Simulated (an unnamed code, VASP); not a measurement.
# Na7LiNb8O24 (Li0.12Na0.88NbO3, orthorhombic perovskite) in two plane-wave programs, part 2 of 2

Aim: how closely do two programs agree when they are given the same cell, functional and k mesh? The cell is invented: As first built, before any earlier steps moved the atoms or strained the cell (in the runner's words): 1x1x1 conventional cells of the NaNbO3 type (40 atoms: 1 Li, 24 O, 7 Na, 8 Nb); Na/Li share their sites, the best of 600 random draws by like-pair counts in two shells; start lattice of NaNbO3; atoms moved at random by 0.02 A. It may not be a known or stable phase. The structure shown is the end of the unnamed-code relaxation below.

VASP 6.6.1 and the unnamed code.

So far: The structure; the unnamed code: relaxation, PBE.

### Step 3. VASP: single point, PBE

Level of this step: VASP Kohn-Sham DFT of a periodic cell, PBE, VASP PAW PBE potentials, recommended; plane waves and PAW (Li_sv, O, Na_pv, Nb_sv); invented cell (VASP).

The same cell, functional and mesh now go to VASP, with its own data sets.

Lines of VASP's logs that name or quote its potential files are left out.

INCAR reads:

```
SYSTEM = Na7LiNb8O24
PREC     = Accurate       ! precision mode
ENCUT    = 520            ! plane-wave cutoff, eV
EDIFF    = 1E-7           ! SCF threshold, eV
ISMEAR   = 0              ! smearing method
SIGMA    = 0.01           ! smearing width, eV
LREAL    = Auto         
LASPH    = .TRUE.         ! aspherical terms in the spheres
NELM     = 60             ! most SCF steps
ALGO     = Normal         ! electronic algorithm
ISIF     = 2              ! what is computed and relaxed
LWAVE    = .FALSE.        ! write WAVECAR
LCHARG   = .TRUE.         ! write CHGCAR
GGA      = PE             ! functional
LELF     = .TRUE.         ! ELF
LVHAR    = .TRUE.       
NBANDS   = 176            ! bands
```

POSCAR reads:

```
Na7LiNb8O24
1.0
    5.5028600000     -0.0344480000     -0.0171880000
   -0.0348230000      5.5860440000      0.0223140000
   -0.0484490000      0.0622200000     15.9058030000
Li O Na Nb
1 24 7 8
Direct
    0.7853200000      0.1756900000      0.7143800000
    0.3113300000      0.2677400000      1.0041400000
    0.6902300000      0.7338800000      0.5073500000
    0.6799500000      0.7517200000      1.0044700000
    0.3208500000      0.2562400000      0.5068800000
    0.1849300000      0.2248100000      0.2553800000
    0.1590700000      0.2638800000      0.7525800000
    0.8196100000      0.7373700000      0.2554200000
    0.8161200000      0.8009000000      0.7533300000
    0.5339400000      0.0254300000      0.1452900000
    0.5048100000      0.5070900000      0.8605800000
    0.4758400000      0.5158900000      0.3630200000
    0.4661900000      0.9644100000      0.6454100000
    0.4669600000      0.9985800000      0.8644800000
    0.4693900000      0.5234700000      0.1488300000
    0.5608200000      0.4528300000      0.6540900000
    0.5350100000      0.0170400000      0.3663300000
    0.9617800000      0.4577600000      0.1149300000
    0.9691000000      0.0394800000      0.9006700000
    0.0361200000      0.9589000000      0.3997900000
    0.0584700000      0.5541000000      0.6164800000
    0.0116400000      0.5396000000      0.8938200000
    0.0395400000      0.9566400000      0.1125800000
    0.9606200000      0.0504900000      0.6127500000
    0.9741400000      0.4591000000      0.3954800000
    0.2464100000      0.7705800000     -0.0084100000
    0.7508000000      0.2219400000      0.4926100000
    0.7437200000      0.2793500000     -0.0079500000
    0.2598200000      0.7216200000      0.4938100000
    0.2583300000      0.7813600000      0.2438700000
    0.2631300000      0.7151600000      0.7471600000
    0.7390200000      0.2842500000      0.2451300000
    0.2459800000      0.2701900000      0.1190100000
    0.2376800000      0.2455300000      0.8677200000
    0.7573600000      0.7575100000      0.3701600000
    0.7639300000      0.7191400000      0.6221800000
    0.7545500000      0.7515800000      0.8687100000
    0.7445700000      0.7707400000      0.1195900000
    0.2626700000      0.2250500000      0.6220800000
    0.2402200000      0.2553500000      0.3704900000
```

KPOINTS reads:

```
Automatic mesh
0
G
  3 3 1
  0 0 0
```

The projector-augmented-wave data sets are Li_sv, O, Na_pv and Nb_sv (PBE family, release 64).

Run with:

```
$ mpirun -np 1 vasp_std > vasp.out
```

Numbers of over 12 decimals in the logs are rounded to 6 here.

What it wrote:

```text
[banner, memory and clock lines left out]
POSCAR found type information on POSCAR LiO NaNb
[...]
LDA part: xc-table for (Slater+PW92), standard interpolation
 POSCAR, INCAR and KPOINTS ok, starting setup
[...]
entering main loop
N       E                     dE             d eps       ncg     rms          rms(c)
DAV:   1     0.474701452555E+04    0.47470E+04   -0.15037E+05  1768   0.195E+03
DAV:   2     0.457684212947E+03   -0.42893E+04   -0.41627E+04  1880   0.695E+02
DAV:   3    -0.314075333481E+03   -0.77176E+03   -0.73421E+03  2272   0.263E+02
DAV:   4    -0.379031394489E+03   -0.64956E+02   -0.64351E+02  2632   0.808E+01
[...]
DAV:  16    -0.313314584195E+03   -0.82747E-06   -0.36337E-06  2744   0.672E-03    0.243E-03
DAV:  17    -0.313314584656E+03   -0.46180E-06   -0.65017E-07  1800   0.275E-03    0.995E-04
DAV:  18    -0.313314584748E+03   -0.91579E-07   -0.13700E-07  1288   0.147E-03
   1 F= -.31331458E+03 E0= -.31331458E+03  d E =-.415742E-47
```

Parts of OUTCAR (step 3):

```text
 POSITION                                       TOTAL-FORCE (eV/Angst)
 -----------------------------------------------------------------------------------
      4.28078      0.99881     11.35321         0.005384     -0.004622      0.012970
      1.70368      1.48514      0.06647        -0.011623      0.003653      0.001554
      3.74810      4.10728      8.07432         0.007325     -0.003821     -0.019964
      3.71528      4.17600      0.07619         0.010916      0.004448     -0.009565
      1.73211      1.45185      8.06254        -0.006097     -0.004768     -0.011728
      0.99744      1.26532      4.06386         0.010337      0.005417     -0.009580
      0.82969      1.51539     11.97354        -0.000229     -0.005856     -0.003422
      4.47215      4.10664      4.06503        -0.008878      0.005454     -0.006097
      4.42661      4.49262     11.98616        -0.003200     -0.002754      0.000884
      2.93027      0.13270      2.30234        -0.008947      0.003141     -0.009175
      2.71855      2.86878     13.69085        -0.007597      0.002193      0.002159
      2.58293      2.88798      5.77746         0.005648     -0.004069      0.006005
      2.50053      5.41133     10.27927         0.008257      0.004178     -0.007661
      2.49296      5.61581     13.76450         0.013549     -0.000320      0.003607
[...]
-----------------------------------------------------------------------------------
    total drift:                                0.006047      0.004389     -0.004015

  FREE ENERGIE OF THE ION-ELECTRON SYSTEM (eV)
  ---------------------------------------------------
  free  energy   TOTEN  =      -313.3145847479 eV

  energy  without entropy=     -313.3145847479  energy(sigma->0) =     -313.31458475
```

The run ends at a pressure of -0.24 GPa, with forces up to 0.023 eV/Å.

### Step 4. Differences

Known differences besides the potentials themselves: fixed occupations in the unnamed code, narrow Gaussian smearing in VASP; the data sets hold 314 valence electrons in the unnamed code (on its default PAW (the set named soft_2) files) and 300 in VASP; the cutoff is 420 eV in the unnamed code and 520 eV in VASP (PREC = Accurate, projectors in real space); the unnamed code's pressure holds a Pulay correction, VASP's none. Total energies have different zeros and are not compared.

Compared:

| quantity | unnamed code | VASP | difference |
| --- | --- | --- | --- |
| pressure (GPa) | 0.01 | -0.24 | +0.26 |
| gap on the k mesh (eV) | 2.283 | 2.265 | +0.018 |

The largest component of a force difference here is 24 meV/Å. A gap on the mesh is an upper bound, since the band edges may lie between its points.

### Step 5. Outcome

| Property | Result |
| --- | --- |
| difference in gap on the k mesh (single point, PBE) | 0.018 eV |
| r.m.s. force difference (single point, PBE) | 8.6 meV/Å |

In words: The r.m.s. force difference is 8.6 meV/Å (single point, PBE), within the 12 meV/Å picked in this series as the mark of a large difference. The data sets hold unlike numbers of valence electrons (314 in the unnamed code and 300 in VASP), so part of the differences may come from the potentials. Such differences can come from data sets, numerical settings and the points named under the comparisons, not from the functional's error against experiment.

[Lines on the potential files, build, host, timing and source positions are cut from VASP's logs without a mark.]

[Logs are printed without paths, hosts, clocks, repeated set-up lines and the standing remarks that a program may print on its own settings, such as how far it seeks lower states.]

[Hosts, paths, dates, database ids (printed as entryN), source tags and the programs' standing remarks are cut or masked in the printed files.]

[VASP runs that did not converge can be left out without a line of their own.]
